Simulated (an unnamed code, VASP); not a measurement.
# ZnO (P6_3mc): VASP beside the unnamed code, part 2 of 2

One calculation is typed for both programs; each brings its own data sets. How far apart do they land? The cell is taken from a series of runs on this material, whose earlier steps may have relaxed, scaled, displaced or heated it; both programs get it as it stands.

VASP 6.6.1 and the unnamed code.

So far: Set-up; the unnamed code: single point, PBE0 form with 35 % exact exchange.

**3. VASP: single point, PBE0 form with 35 % exact exchange**

Level of this step: PBE0 form with an exact-exchange share of 0.35; plane waves and PAW (Zn, O) (VASP).

The same cell, functional and mesh now go to VASP, with its own data sets.

Lines of VASP's logs that name or quote its potential files are left out.

The run reads the wave functions of an earlier VASP run, which isn't shown here.

INCAR

```
SYSTEM = ZnO
PREC = Accurate
ENCUT = 520
EDIFF = 1E-06
NELM = 100
ISMEAR = 0
SIGMA = 0.01
LREAL = .FALSE.
ALGO = Normal
LHFCALC = .TRUE.
AEXX = 0.35
GGA = PE
LASPH = .TRUE.
NBANDS = 89
PRECFOCK = Fast
LORBIT = 11
LWAVE = .FALSE.
LCHARG = .FALSE.
ISIF = 2
```

POSCAR

```
ZnO
1.0
   -4.8468269350      2.7983168350      5.2151142300
    4.8468269350     -2.7983168350      5.2151142300
    1.6156089800      2.7983168350     -5.2151142300
Zn O
8 8
Direct
    0.4169900000      0.0836500000      0.0000000000
    0.4169900000      0.5836500000      0.5000000000
    0.9169900000      0.0836500000      0.5000000000
    0.9169900000      0.5836500000      0.0000000000
    0.3336500000      0.1669900000      0.5000000000
    0.3336500000      0.6669900000      0.0000000000
    0.8336500000      0.1669900000      0.0000000000
    0.8336500000      0.6669900000      0.5000000000
    0.1065000000      0.2731700000      0.5000000000
    0.1065000000      0.7731700000      0.0000000000
    0.6065000000      0.2731700000      0.0000000000
    0.6065000000      0.7731700000      0.5000000000
    0.0231700000      0.3565000000      0.0000000000
    0.0231700000      0.8565000000      0.5000000000
    0.5231700000      0.3565000000      0.5000000000
    0.5231700000      0.8565000000      0.0000000000
```

KPOINTS

```
Automatic mesh
0
Gamma
2 2 2
0 0 0
```

The projector-augmented-wave data sets are Zn and O (PBE family, release 64).

On the command line:

```console
$ export OMP_NUM_THREADS=4
$ mpirun -np 1 vasp_std
```

Numbers of over 12 decimals in the logs are rounded to 6 here.

The log of the run:

```text
[banner, memory and clock lines left out]
running    1 mpi-ranks, on    1 nodes
 distrk:  each k-point on    1 cores,    1 groups
 distr:  one band on    1 cores,    1 groups
 Offloading initialized ...    1 GPUs detected
 POSCAR found type information on POSCAR ZnO
 POSCAR found :  2 types and      16 ions
 LDA part: xc-table for (Slater+PW92), standard interpolation
 found WAVECAR, reading the header
 POSCAR, INCAR and KPOINTS ok, starting setup
 FFT: planning ... GRIDC
 FFT: planning ... GRID_SOFT
 FFT: planning ... GRID
 reading WAVECAR
 the WAVECAR file was read successfully
 initial charge from wavefunction
 entering main loop
       N       E                     dE             d eps       ncg     rms          rms(c)
DAV:   1    -0.105819856268E+03   -0.10582E+03   -0.81200E+00  1103   0.566E+01    0.601E+00
DAV:   2    -0.105919153037E+03   -0.99297E-01   -0.40307E+00  1037   0.164E+01    0.238E+00
DAV:   3    -0.105915082774E+03    0.40703E-02   -0.40879E-01  1130   0.615E+00    0.122E+00
DAV:   4    -0.105919737335E+03   -0.46546E-02   -0.69309E-02   999   0.123E+00    0.706E-01
DAV:   5    -0.105917633124E+03    0.21042E-02   -0.27007E-03  1084   0.490E-01    0.420E-01
DAV:   6    -0.105916748784E+03    0.88434E-03   -0.81301E-04  1118   0.223E-01    0.248E-01
DAV:   7    -0.105916481826E+03    0.26696E-03   -0.25439E-04   974   0.831E-02    0.146E-01
DAV:   8    -0.105916394233E+03    0.87592E-04   -0.60829E-05   926   0.419E-02    0.847E-02
DAV:   9    -0.105916363685E+03    0.30548E-04   -0.13373E-05   878   0.198E-02    0.497E-02
DAV:  10    -0.105916352788E+03    0.10897E-04   -0.62864E-06   869   0.126E-02    0.292E-02
DAV:  11    -0.105916348585E+03    0.42027E-05   -0.19556E-06   659   0.718E-03    0.174E-02
DAV:  12    -0.105916346738E+03    0.18470E-05   -0.65318E-07   562   0.448E-03    0.104E-02
DAV:  13    -0.105916345831E+03    0.90701E-06   -0.31967E-07   465   0.378E-03
   1 F= -.10591635E+03 E0= -.10591635E+03  d E =-.969509E-21
```

Hardware: 1 × NVIDIA H100 80GB HBM3 (shared with other runs) with 1 MPI rank × 4 threads of AMD EPYC 7R13 (Zen 3), shared host.

From OUTCAR (step 3):

```text
ion  position               nearest neighbor table
   1  0.417  0.084  0.000-  16 1.97  14 1.97  15 1.97  11 1.98
   2  0.417  0.584  0.500-  15 1.97  13 1.97  16 1.97  12 1.98
   3  0.917  0.084  0.500-  14 1.97  16 1.97  13 1.97   9 1.98
   4  0.917  0.584  0.000-  13 1.97  15 1.97  14 1.97  10 1.98
   5  0.334  0.167  0.500-   9 1.97  11 1.97  10 1.97  15 1.98
   6  0.334  0.667  0.000-  10 1.97  12 1.97   9 1.97  16 1.98
   7  0.834  0.167  0.000-  11 1.97   9 1.97  12 1.97  13 1.98
   8  0.834  0.667  0.500-  12 1.97  10 1.97  11 1.97  14 1.98
   9  0.106  0.273  0.500-   5 1.97   7 1.97   6 1.97   3 1.98
  10  0.106  0.773  0.000-   6 1.97   8 1.97   5 1.97   4 1.98
  11  0.606  0.273  0.000-   7 1.97   5 1.97   8 1.97   1 1.98
  12  0.606  0.773  0.500-   8 1.97   6 1.97   7 1.97   2 1.98
  13  0.023  0.356  0.000-   4 1.97   2 1.97   3 1.97   7 1.98
  14  0.023  0.856  0.500-   3 1.97   1 1.97   4 1.97   8 1.98
  15  0.523  0.356  0.500-   2 1.97   4 1.97   1 1.97   5 1.98
  16  0.523  0.856  0.000-   1 1.97   3 1.97   2 1.97   6 1.98

  LATTYP: Found a face centered orthorhombic cell.
 ALAT       =     6.4624359139
 B/A-ratio  =     1.6139778559
 C/A-ratio  =     1.7320508073

 Subroutine GETGRP returns: Found  4 space group operations
 (whereof  2 operations were pure point group operations)

The static configuration has the point symmetry C_1h.
 The point group associated with its full space group is C_2v.

 Found      5 irreducible k-points:

   k-points           NKPTS =      5   k-points in BZ     NKDIM =      8   number of bands    NBANDS=     89

   dimension x,y,z NGX =    60 NGY =   60 NGZ =   48
   dimension x,y,z NGXF=   120 NGYF=  120 NGZF=   96

   ENCUT  =  520.0 eV  38.22 Ry    6.18 a.u.  14.22 14.22 11.41*2*pi/ulx,y,z

   NELECT =     144.0000    total number of electrons

 k-points in reciprocal lattice and weights: Automatic mesh
   0.00000000  0.00000000  0.00000000       0.125
   0.50000000  0.00000000  0.00000000       0.500
   0.50000000  0.50000000  0.00000000       0.125
   0.00000000  0.00000000  0.50000000       0.125
   0.50000000  0.50000000  0.50000000       0.125

  exchange ACFDT corr.  =         0.00000000  see jH, gK, PRB 81, 115126

 average (electrostatic) potential at core
       1 -24.6404       2 -24.6404       3 -24.6404       4 -24.6404       5 -24.6404
       6 -24.6403       7 -24.6404       8 -24.6404       9 -63.7280      10 -63.7280
      11 -63.7280      12 -63.7280      13 -63.7280      14 -63.7280      15 -63.7280
      16 -63.7280

 E-fermi :  -1.0134

 k-point     1 :       0.0000    0.0000    0.0000
  band No.  band energies     occupation
    ...
     68      -1.9584      2.00000
     69      -1.9573      2.00000
     70      -1.1538      2.00000
     71      -1.0825      2.00000
     72      -1.0776      2.00000
     73       3.2210      0.00000
     74       8.0848      0.00000
     75       8.2789      0.00000
     76       8.2789      0.00000
     77       8.2789      0.00000
    ...

 k-point     2 :       0.5000    0.0000    0.0000
  band No.  band energies     occupation
    ...
     68      -2.2776      2.00000
     69      -1.7872      2.00000
     70      -1.7872      2.00000
     71      -1.6865      2.00000
     72      -1.6865      2.00000
     73       6.1991      0.00000
     74       6.1991      0.00000
     75       8.7632      0.00000
     76       8.7632      0.00000
     77       9.0113      0.00000
    ...

 k-point     3 :       0.5000    0.5000    0.0000
  band No.  band energies     occupation
    ...
     68      -2.4691      2.00000
     69      -1.6318      2.00000
     70      -1.6318      2.00000
     71      -1.5145      2.00000
     72      -1.5144      2.00000
     73       5.7711      0.00000
     74       5.7711      0.00000
     75       9.1691      0.00000
     76       9.1691      0.00000
     77       9.1691      0.00000
    ...

  Total        1.5359599      1.5394212      0.7204535      0.0029976      0.0000000      0.0000000
  in kB       13.0467852     13.0761861      6.1196926      0.0254620      0.0000000      0.0000000
  external PRESSURE =      10.7475547 kB  Pullay stress =       0.0000000 kB

  energy-cutoff  :      520.00
  volume of cell :      188.62
      direct lattice vectors                 reciprocal lattice vectors
    -4.846826935  2.798316835  5.215114230     0.000000000  0.178678838  0.095875177
     4.846826935 -2.798316835  5.215114230     0.154740413  0.089339419  0.095875177
     1.615608980  2.798316835 -5.215114230     0.154740413  0.268018257  0.000000000

 POSITION                                       TOTAL-FORCE (eV/Angst)
 -----------------------------------------------------------------------------------
     -1.61564      0.93279      2.61089        -0.000242      0.000140     -0.013352
      1.61558      0.93279      2.61089        -0.000242      0.000140     -0.013352
     -3.23125      3.73111      2.61089        -0.000242      0.000140     -0.013352
     -1.61564      0.93279      7.82601        -0.000242      0.000140     -0.013352
      0.00003      1.86553      0.00334         0.000242     -0.000140     -0.013352
      1.61564     -0.93279      5.21845         0.000242     -0.000140     -0.013352
     -3.23119      1.86553      5.21845         0.000242     -0.000140     -0.013352
      0.00003      1.86553      5.21845         0.000242     -0.000140     -0.013352
      1.61563      0.93276     -0.62753        -0.004717      0.002723      0.013352
      3.23123     -1.86555      4.58758        -0.004717      0.002723      0.013352
     -1.61559      0.93276      4.58758        -0.004717      0.002723      0.013352
      1.61563      0.93276      4.58758        -0.004717      0.002723      0.013352
      1.61559     -0.93276      1.98002         0.004717     -0.002723      0.013352
      4.84681     -0.93276      1.98002         0.004717     -0.002723      0.013352
     -0.00002      1.86555      1.98002         0.004717     -0.002723      0.013352
      1.61559     -0.93276      7.19514         0.004717     -0.002723      0.013352
 -----------------------------------------------------------------------------------
    total drift:                                0.000361      0.000703     -0.002171

  FREE ENERGIE OF THE ION-ELECTRON SYSTEM (eV)
  ---------------------------------------------------
  free  energy   TOTEN  =      -105.9163458314 eV

  energy  without entropy=     -105.9163458314  energy(sigma->0) =     -105.91634583

 total charge
# of ion       s       p       d       tot
------------------------------------------
    1        0.416   0.489   9.953  10.857
    2        0.416   0.489   9.953  10.857
    3        0.416   0.489   9.953  10.857
    4        0.416   0.489   9.953  10.857
    5        0.416   0.489   9.953  10.857
    6        0.416   0.489   9.953  10.857
    7        0.416   0.489   9.953  10.857
    8        0.416   0.489   9.953  10.857
    9        1.550   3.521   0.000   5.070
   10        1.550   3.521   0.000   5.070
   11        1.550   3.521   0.000   5.070
   12        1.550   3.521   0.000   5.070
   13        1.550   3.521   0.000   5.070
   14        1.550   3.521   0.000   5.070
   15        1.550   3.521   0.000   5.070
   16        1.550   3.521   0.000   5.070
--------------------------------------------------
tot         15.724  32.073  79.626 127.422

[... 2 further parts left out ...]
```

The run ends at a pressure of 1.07 GPa, with forces up to 0.014 eV/Å.

**4. Differences**

Known differences besides the potentials themselves: exact exchange at q = 0 is treated differently, which shows on coarse meshes; VASP keeps PBE cores, the unnamed code makes them for the functional; fixed occupations in the unnamed code, narrow Gaussian smearing in VASP; the cutoff is 420 eV in the unnamed code and 520 eV in VASP; VASP takes a coarser grid for exact exchange (PRECFOCK = Fast). Total energies have different zeros and are not compared.

Compared:

| quantity | unnamed code | VASP | difference |
| --- | --- | --- | --- |
| gap on the k mesh (eV) | 4.284 | 4.299 | -0.014 |

A gap on the mesh is an upper bound, since the band edges may lie between its points.

**5. Results**

```yaml
difference_in_gap_on_the_k_mesh_single_point_pbe0_form_with_35_exact_exchange: -0.014 eV
```

What this shows: The difference in gap on the k mesh is -0.014 eV (single point, PBE0 form with 35 % exact exchange), within the 0.08 eV picked in this series as the mark of a large difference. How closely two codes agree says nothing of how well the functional describes the real material.

[Lines on the potential files, build, host, timing and source positions are cut from VASP's logs without a mark.]

[Logs are printed without paths, hosts, clocks, repeated set-up lines and the standing remarks that a program may print on its own settings, such as how far it seeks lower states.]

[Hosts, paths, dates, database ids (printed as entryN), source tags and the programs' standing remarks are cut or masked in the printed files.]

[VASP runs that did not converge can be left out without a line of their own.]
